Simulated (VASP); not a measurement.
Input of a VASP 6.6.1 run:

The input INCAR:

```
ALGO = Normal ; DIPOL = 0.5 0.5 0.500
EDIFF = 1E-7 ; ENCUT = 520
GGA = PE ; IDIPOL = 3
ISIF = 2 ; ISMEAR = -1
LASPH = True ; LCHARG = False
LDIPOL = True ; LREAL = False
LWAVE = False ; NBANDS = 51
NELM = 80 ; PREC = Accurate
SIGMA = 0.05
```

KPOINTS

```
k-points
0
Gamma
  9 6 1
```

POSCAR

```
LiPd
1.0
    2.9860000000      0.0000000000      0.0000000000
    0.0000000000      4.2228416972      0.0000000000
    0.0000000000      0.0000000000     25.5571042431
Li Pd
6 6
Direct
    0.0000000000      0.5000000000      0.2934604769
    0.0000000000      0.0000000000      0.3760762862
    0.0000000000      0.5000000000      0.4586920954
    0.0000000000      0.0000000000      0.5413079046
    0.0000000000      0.5000000000      0.6239237138
    0.0000000000      0.0000000000      0.7065395231
    0.5000000000      0.0000000000      0.2934604769
    0.5000000000      0.5000000000      0.3760762862
    0.5000000000      0.0000000000      0.4586920954
    0.5000000000      0.5000000000      0.5413079046
    0.5000000000      0.0000000000      0.6239237138
    0.5000000000      0.5000000000      0.7065395231
```

Potentials or basis: VASP PAW PBE potentials, release 64 (Li_sv, Pd).

The run is started by

```bash
$ cat potpaw_PBE.64/Li_sv/POTCAR potpaw_PBE.64/Pd/POTCAR > POTCAR
$ mpirun -np 1 vasp_std > vasp.out
```

(1) Predict the band gap on the k mesh.

(2) What does it give for the largest force?

## Answers

(1) none (metal or under the smearing width).

(2) 0.318 eV/Å.

Timing: the PBE single point behind this (12 atoms in its input) took 6.5 min (wall time) on one MPI rank of Intel Xeon 6975P-C (Granite Rapids). The host was shared with other jobs.
